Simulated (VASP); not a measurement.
# NbB2 (P6/mmm) in VASP: further runs

Runs on NbB2. Level: PBEsol. Tasks: relaxation of cell and atoms, vibrations by finite differences.

Program: VASP 6.6.1. These are calculated values, not measurements. Logs are shortened: lines on timing, memory, paths and dates and some standing lists are left out, and cuts for length are marked.

## 1. The crystal as given

Symmetry: P6/mmm, No. 191, hexagonal system. The conventional cell has a = 3.086 Å, b = 3.086 Å, c = 3.306 Å, α = 90.00°, β = 90.00°, γ = 120.00°. Nb (site symmetry 6/mmm) has 12 B at 2.43 Å as nearest neighbours. Around B (site symmetry -6m2) lie 3 B at 1.78 Å.

## 2. Relaxation of cell and atoms, PBEsol

INCAR reads:

```
SYSTEM = NbB2
PREC     = Accurate       ! precision mode
ENCUT    = 900            ! plane-wave cutoff, eV
EDIFF    = 1E-7           ! SCF threshold, eV
ISMEAR   = 0              ! smearing method
SIGMA    = 0.1            ! smearing width, eV
LREAL    = .FALSE.        ! projectors in reciprocal space
LASPH    = .TRUE.         ! aspherical terms in the spheres
NELM     = 100            ! most SCF steps
ALGO     = Normal         ! electronic algorithm
ISIF     = 3              ! what is computed and relaxed
LWAVE    = .FALSE.        ! write WAVECAR
LCHARG   = .FALSE.        ! write CHGCAR
GGA      = PS             ! functional
IBRION   = 2              ! ionic algorithm
NSW      = 80             ! ionic steps
EDIFFG   = -0.002         ! ionic threshold
KPAR     = 4
```

KPOINTS reads:

```
Automatic mesh
0
G
  15 15 12
  0 0 0
```

POSCAR reads:

```
NbB2
1.0
    3.0860000000      0.0000000000      0.0000000000
   -1.5430000000      2.6725544000      0.0000000000
    0.0000000000      0.0000000000      3.3060000000
Nb B
1 2
Direct
    0.0000000000      0.0000000000      0.0000000000
    0.3333333300      0.6666666700      0.5000000000
    0.6666666700      0.3333333300      0.5000000000
```

Potentials or basis: VASP PAW PBE potentials, release 64 (Nb_sv, B_h).

The run is started by

```sh
cat potpaw_PBE.64/Nb_sv/POTCAR potpaw_PBE.64/B_h/POTCAR > POTCAR
mpirun -np 4 vasp_std > vasp.out
```

OUTCAR:

```text
SYSTEM = NbB2
   PREC = Accurate
   ENCUT = 900
   EDIFF = 1E-7
   ISMEAR = 0
   LREAL = .FALSE.
   LASPH = .TRUE.
   NELM = 100
   ISIF = 3
   GGA = PS
   IBRION = 2
   NSW = 80
   EDIFFG = -0.002

 ion  position               nearest neighbor table
   1  0.000  0.000  0.000-
   2  0.333  0.667  0.500-
   3  0.667  0.333  0.500-

  LATTYP: Found a hexagonal cell.
 ALAT       =     3.0860000000
 C/A-ratio  =     1.0712896954

  Lattice vectors:

 A1 = (   3.0860000000,   0.0000000000,   0.0000000000)
 A2 = (  -1.5430000000,   2.6725544000,   0.0000000000)
 A3 = (   0.0000000000,   0.0000000000,   3.3060000000)

Analysis of symmetry for initial positions (statically):
=====================================================================
 Subroutine PRICEL returns:
 Original cell was already a primitive cell.

 Routine SETGRP: Setting up the symmetry group for a
 hexagonal supercell.

 Subroutine GETGRP returns: Found 24 space group operations
 (whereof 24 operations were pure point group operations)
 out of a pool of 24 trial point group operations.

The static configuration has the point symmetry D_6h.

Analysis of symmetry for dynamics (positions and initial velocities):
=====================================================================
 Subroutine PRICEL returns:
 Original cell was already a primitive cell.

 Routine SETGRP: Setting up the symmetry group for a
 hexagonal supercell.

 Subroutine GETGRP returns: Found 24 space group operations
 (whereof 24 operations were pure point group operations)
 out of a pool of 24 trial point group operations.

The dynamic configuration has the point symmetry D_6h.

 Subroutine INISYM returns: Found 24 space group operations
 (whereof 24 operations are pure point group operations),
 and found     1 'primitive' translations

----------------------------------------------------------------------------------------

                                     Primitive cell

  volume of cell :      27.2662

  direct lattice vectors                    reciprocal lattice vectors
     3.086000000  0.000000000  0.000000000     0.324044070  0.187086931  0.000000000
    -1.543000000  2.672554400  0.000000000     0.000000000  0.374173862  0.000000000
     0.000000000  0.000000000  3.306000000     0.000000000  0.000000000  0.302480339

  length of vectors
     3.086000000  3.086000003  3.306000000     0.374173862  0.374173862  0.302480339

  position of ions in fractional coordinates (direct lattice)
     0.000000000  0.000000000  0.000000000
     0.333333330  0.666666670  0.500000000
     0.666666670  0.333333330  0.500000000

  ion indices of the primitive-cell ions
   primitive index   ion index
                 1           1
                 2           2
                 3           3

----------------------------------------------------------------------------------------

 KPOINTS: Automatic mesh

Automatic generation of k-mesh.
 Grid dimensions read from file:
 generate k-points for:   15   15   12

 Generating k-lattice:

  Cartesian coordinates                     Fractional coordinates (reciprocal lattice)
     0.021602938  0.012472462  0.000000000     0.066666667  0.000000000  0.000000000
     0.000000000  0.024944924  0.000000000     0.000000000  0.066666667  0.000000000
     0.000000000  0.000000000  0.025206695     0.000000000  0.000000000  0.083333333

  Length of vectors
     0.024944924  0.024944924  0.025206695

  Shift w.r.t. Gamma in fractional coordinates (k-lattice)
     0.000000000  0.000000000  0.000000000

 Subroutine IBZKPT returns following result:
 ===========================================

 Found    189 irreducible k-points:

 Following reciprocal coordinates:
            Coordinates               Weight
  0.000000  0.000000  0.000000      1.000000
  0.066667  0.000000  0.000000      6.000000
  0.133333  0.000000  0.000000      6.000000
  0.200000  0.000000  0.000000      6.000000
  0.266667  0.000000  0.000000      6.000000
  0.333333 -0.000000  0.000000      6.000000
[... 16 lines left out ...]
  0.333333  0.200000  0.000000     12.000000
  0.400000  0.200000  0.000000      6.000000
 [... further k-points ...]
   k-points           NKPTS =    189   k-points in BZ     NKDIM =    189   number of bands    NBANDS=     13
   number of dos      NEDOS =    301   number of ions     NIONS =      3
   total plane-waves  NPLWV =  28800
   dimension x,y,z NGX =    30 NGY =   30 NGZ =   32
   dimension x,y,z NGXF=    60 NGYF=   60 NGZF=   64
   ions per type =               1   2
   NGX,Y,Z   is equivalent  to a cutoff of  16.16, 16.16, 16.09 a.u.
   NGXF,Y,Z  is equivalent  to a cutoff of  32.32, 32.32, 32.18 a.u.
 SYSTEM =  NbB2
   PREC   = accura    normal or accurate (medium, high low for compatibility)
   ISTART =      0    job   : 0-new  1-cont  2-samecut
   ICHARG =      2    charge: 1-file 2-atom 10-const
   ISPIN  =      1    spin polarized calculation?
   LNONCOLLINEAR =      F non collinear calculations
   LSORBIT =      F    spin-orbit coupling
   LASPH  =      T    aspherical Exc in radial PAW
   ENCUT  =  900.0 eV  66.15 Ry    8.13 a.u.   7.55  7.55  8.09*2*pi/ulx,y,z
   NELM   =    100;   NELMIN=  2; NELMDL= -5     # of ELM steps
   EDIFF  = 0.1E-06   stopping-criterion for ELM
   LREAL  =      F    real-space projection
   EDIFFG = -.2E-02   stopping-criterion for IOM
   NSW    =     80    number of steps for IOM
   IBRION =      2    ionic relax: 0-MD 1-quasi-New 2-CG
   NFREE  =      1    steps in history (QN), initial steepest desc. (CG)
   ISIF   =      3    stress and relaxation
   ISYM   =      2    0-nonsym 1-usesym 2-fastsym
   POTIM  = 0.5000    time-step for ionic-motion
   TEBEG  =    0.0;   TEEND  =   0.0 temperature during run
   PSTRESS=    0.0 pullay stress
   NELECT =      19.0000    total number of electrons
   NUPDOWN=      -1.0000    fix difference up-down
   EMIN   =  10.00;   EMAX   =-10.00  energy-range for DOS
   EFERMI =   0.00;   METHOD = LEGACY
   ISMEAR =     0;   SIGMA  =   0.10  broadening in eV -4-tet -1-fermi 0-gaus
   EFERMI_NEDOS =   21; number of points for ismear=-14 and -15
   IALGO  =     38    algorithm
   IMIX   =      4    mixing-type and parameters
     AMIX     =   0.40;   BMIX     =  1.00
     AMIX_MAG =   1.60;   BMIX_MAG =  1.00
  volume/ion in A,a.u.               =       9.09        61.33
  Fermi-wavevector in a.u.,A,eV,Ry     =   1.451390  2.742730 28.661138  2.106534
  Thomas-Fermi vector in A             =   2.568893
   LORBIT       =      0    0 simple, 1 ext, 2 COOP (PROOUT), +10 PAW based schemes
   GGA     = PS    functional components
   LHFCALC =     F    Hartree Fock is set to
   AEXX    =    0.0000 exact exchange contribution
   IVDW    =     0    specifies the selected vdW correction
   LEPSILON=     F    determine dielectric tensor
   LRPA    =     F    only Hartree local field effects (RPA)
 conjugate gradient relaxation of ions
 non-spin polarized calculation
 Gauss-broadening in eV      SIGMA  =   0.10
  energy-cutoff  :      900.00
  volume of cell :       27.27
 maximum number of plane-waves:      1696
   NGX = 15   NGY = 15   NGZ = 17

--------------------------------------- Ionic step        1  -------------------------------------------

 number of electron      18.9999999 magnetization

 Free energy of the ion-electron system (eV)
  ---------------------------------------------------
  ext. energy  EPLUGINS =         0.00000000
  ---------------------------------------------------
  free energy    TOTEN  =       -27.41440395 eV

  energy without entropy =      -27.41013715  energy(sigma->0) =      -27.41227055

------------------------ aborting loop because EDIFF is reached ----------------------------------------

  FORCE on cell =-STRESS in cart. coord.  units (eV):
  Direction    XX          YY          ZZ          XY          YZ          ZX
  --------------------------------------------------------------------------------------
  -------------------------------------------------------------------------------------
  Total        0.1674541      0.1674541     -0.2527599      0.0000000     -0.0000000      0.0000000
  in kB        9.8396812      9.8396813    -14.8522888      0.0000000     -0.0000000      0.0000000
  external PRESSURE =       1.6090245 kB  Pullay stress =       0.0000000 kB
[... 133 lines left out ...]
  energy  without entropy=      -27.4108442184  energy(sigma->0) =      -27.41311870

--------------------------------------- Ionic step        5  -------------------------------------------

 number of electron      18.9999999 magnetization

 Free energy of the ion-electron system (eV)
  ---------------------------------------------------
  ext. energy  EPLUGINS =         0.00000000
  ---------------------------------------------------
  free energy    TOTEN  =       -27.41548038 eV

  energy without entropy =      -27.41095555  energy(sigma->0) =      -27.41321796

 E-fermi :  13.6372     XC(G=0): -13.3324

 val. band max:       13.6151462258   @ k =   0.2667   0.2000   0.2500
 cond. band min:      13.6401340036   @ k =   0.3333   0.0667   0.1667
 fundamental gap:      0.0249877777
 Fermi energy:        13.6372409105

 k-point     1 :       0.0000    0.0000    0.0000
  band No.  band energies     occupation
      1     -42.0093      2.00000
      2     -18.2190      2.00000
      3     -17.7671      2.00000
      4     -17.7671      2.00000
      5      -0.7377      2.00000
      6       9.2110      2.00000
      7       9.2110      2.00000
      8       9.2631      2.00000
      9      10.5152      2.00000
     10      14.9045      0.00000
     11      14.9045      0.00000
     12      16.8607      0.00000
     13      16.8607      0.00000
[... 353 lines left out ...]
 k-point    24 :       0.4000    0.2000    0.0000
  band No.  band energies     occupation
      1     -41.9092      2.00000
      2     -18.4495      2.00000
      3     -18.1199      2.00000
      4     -18.0741      2.00000
      5       3.6836      2.00000
      6       4.0343      2.00000
      7       6.5602      2.00000
      8       8.9174      2.00000
      9      11.2749      2.00000
     10      11.8308      2.00000
     11      14.6571      0.00000
     12      15.8023      0.00000
     13      18.9409      0.00000

 [... further k-points ...]

------------------------ aborting loop because EDIFF is reached ----------------------------------------

  FORCE on cell =-STRESS in cart. coord.  units (eV):
  Direction    XX          YY          ZZ          XY          YZ          ZX
  --------------------------------------------------------------------------------------
  -------------------------------------------------------------------------------------
  Total        0.0032063      0.0032063      0.0031943      0.0000000     -0.0000000     -0.0000000
  in kB        0.1883845      0.1883845      0.1876782      0.0000000     -0.0000000     -0.0000000
  external PRESSURE =       0.1881491 kB  Pullay stress =       0.0000000 kB
[... 18 lines left out ...]
  FREE ENERGIE OF THE ION-ELECTRON SYSTEM (eV)
  ---------------------------------------------------
  free  energy   TOTEN  =       -27.4154803827 eV

  energy  without entropy=      -27.4109555456  energy(sigma->0) =      -27.41321796

 reached required accuracy - stopping structural energy minimisation
```

It took 1.8 min on 4 MPI ranks of Intel Xeon Platinum 8259CL at 2.50GHz (Skylake/Cascade Lake), shared host; peak memory 0.3 GiB.

Results:

| Property | Result |
| --- | --- |
| Free energy | -27.4155 eV |
| Energy gained by relaxing | 0.4 meV/atom |
| Ionic steps | 5 |
| Pressure after relaxing | 0.0 GPa |
| Band gap on the k mesh | none (metal or under the smearing width) |

Step by step:
| step | energy change (eV) | largest force (eV/Å) | pressure (GPa) | volume (Å³) |
| --- | --- | --- | --- | --- |
| 1 | 0.0000 | 0.0000 | 0.16 | 27.27 |
| 2 | -0.0010 | 0.0000 | -0.36 | 27.30 |
| 3 | -0.0010 | 0.0000 | -0.39 | 27.30 |
| 4 | -0.0010 | 0.0000 | 0.54 | 27.22 |
| 5 | -0.0011 | 0.0000 | 0.02 | 27.27 |

Final structure:
```xyz
3
Lattice="3.0940 0.0000 0.0000 -1.5470 2.6795 0.0000 0.0000 0.0000 3.2891" Properties=species:S:1:pos:R:3 pbc="T T T"
Nb    0.0000    0.0000    0.0000
B     0.0000    1.7863    1.6446
B     1.5470    0.8932    1.6446
```

Levels at points of the mesh, in eV from the Fermi level:
| k point | band 6 | band 7 | band 8 | band 9 | band 10 | band 11 | band 12 | band 13 |
| --- | --- | --- | --- | --- | --- | --- | --- | --- |
| (0.00, 0.00, 0.00) | -4.43 | -4.43 | -4.37 | -3.12 | 1.27 | 1.27 | 3.22 | 3.22 |
| (0.00, 0.00, 0.50) | -8.70 | -2.02 | -2.02 | -1.87 | -1.87 | -1.21 | -1.21 | 0.74 |

Caveat: the PAW data sets were made with another functional, which shifts forces and pressure a little.

## 3. Relaxation of cell and atoms, PBEsol

INCAR is that of step 2.

KPOINTS is that of step 2.

POSCAR reads:

```
NbB2                                    
1.0
    3.0940472240      0.0000000000     -0.0000000000
   -1.5470236120      2.6795235005     -0.0000000000
   -0.0000000000     -0.0000000000      3.2891384686
  Nb              B             
     1     2
Direct
     0.0000000000000000    0.0000000000000000    0.0000000000000000
     0.3333333300000021    0.6666666699999979    0.5000000000000000
     0.6666666699999979    0.3333333300000021    0.5000000000000000
```

Potentials or basis: VASP PAW PBE potentials, release 64 (Nb_sv, B_h).

The run is started by

```sh
cat potpaw_PBE.64/Nb_sv/POTCAR potpaw_PBE.64/B_h/POTCAR > POTCAR
mpirun -np 4 vasp_std > vasp.out
```

Wall time 35 s (4 MPI ranks of Intel Xeon Platinum 8259CL at 2.50GHz (Skylake/Cascade Lake), shared host); peak memory 0.29 GiB.

The run converged. Its results:

- Free energy: -27.4155 eV
- Pressure after relaxing: 0.0 GPa
- Band gap on the k mesh: none (metal or under the smearing width)

Final structure:
```cif
data_structure
_symmetry_space_group_name_H-M 'P 1'
_symmetry_Int_Tables_number 1
_cell_length_a 3.0940
_cell_length_b 3.0940
_cell_length_c 3.2891
_cell_angle_alpha 90.000
_cell_angle_beta 90.000
_cell_angle_gamma 120.000
_cell_volume 27.27
loop_
_atom_site_label
_atom_site_type_symbol
_atom_site_fract_x
_atom_site_fract_y
_atom_site_fract_z
_atom_site_occupancy
Nb1 Nb 0.00000 0.00000 0.00000 1
B1 B 0.33333 0.66667 0.50000 1
B2 B 0.66667 0.33333 0.50000 1
```

Levels at points of the mesh, in eV from the Fermi level:
```csv
k point,band 5,band 6,band 7,band 8,band 9,band 10,band 11,band 12,band 13
"(0.00, 0.00, 0.00)",-14.37,-4.43,-4.43,-4.37,-3.12,1.27,1.27,3.22,3.22
"(0.00, 0.00, 0.50)",-11.95,-8.70,-2.02,-2.02,-1.87,-1.87,-1.21,-1.21,0.74
```

Caveat: the relaxation stopped at its first step, so nothing moved; the PAW data sets were made with another functional, which shifts forces and pressure a little.

## 4. Vibrations by finite differences, PBEsol

INCAR: that of step 3 with these lines changed.

```diff
@@ -3,3 +3,3 @@
 ENCUT    = 900            ! plane-wave cutoff, eV
-EDIFF    = 1E-7           ! SCF threshold, eV
+EDIFF    = 1E-8           ! SCF threshold, eV
 ISMEAR   = 0              ! smearing method
@@ -14,5 +14,7 @@
 GGA      = PS             ! functional
-IBRION   = 2              ! ionic algorithm
-NSW      = 80             ! ionic steps
-EDIFFG   = -0.002         ! ionic threshold
+NBANDS   = 16             ! bands
+IBRION   = 6              ! ionic algorithm
+NFREE    = 2            
+POTIM    = 0.015          ! step
+NSW      = 1              ! ionic steps
 KPAR     = 4
```

KPOINTS is that of step 3.

POSCAR reads:

```
NbB2                                    
1.0
    3.0940472240      0.0000000000      0.0000000000
   -1.5470236120      2.6795235005      0.0000000000
    0.0000000000      0.0000000000      3.2891384686
  Nb              B             
     1     2
Direct
     0.0000000000000000    0.0000000000000000    0.0000000000000000
     0.3333333300000021    0.6666666699999979    0.5000000000000000
     0.6666666699999979    0.3333333300000021    0.5000000000000000
```

The run is started by

```sh
cat potpaw_PBE.64/Nb_sv/POTCAR potpaw_PBE.64/B_h/POTCAR > POTCAR
mpirun -np 4 vasp_std > vasp.out
```

Wall time 30 min (4 MPI ranks of Intel Xeon Platinum 8259CL at 2.50GHz (Skylake/Cascade Lake), shared host); peak memory 1.2 GiB.

The run converged. Its results:

```yaml
Voigt_bulk_modulus: 303 GPa
Highest_phonon_frequency_at_Γ: 810 cm⁻¹
```

Phonon frequencies in cm⁻¹ (negative: imaginary):
```csv
q point,frequencies
"(0.000, 0.000, 0.000)",0 0 0 428 428 488 550 810 810
```

Elastic tensor in Voigt notation (GPa, in the Cartesian axes of the cell as first typed):
```
632 111 194   0   0   0
111 632 194   0   0   0
194 194 469   0   0   0
  0   0   0 236   0   0
  0   0   0   0 236   0
  0   0   0   0   0 261
```

Clamped-ion elastic tensor (GPa):
```
633 111 194   0   0   0
111 633 194   0   0   0
194 194 469   0   0   0
  0   0   0 236   0   0
  0   0   0   0 236   0
  0   0   0   0   0 261
```

Caveat: elastic constants of metals need much finer meshes, so these are rough; the PAW data sets were made with another functional, which shifts forces and pressure a little.
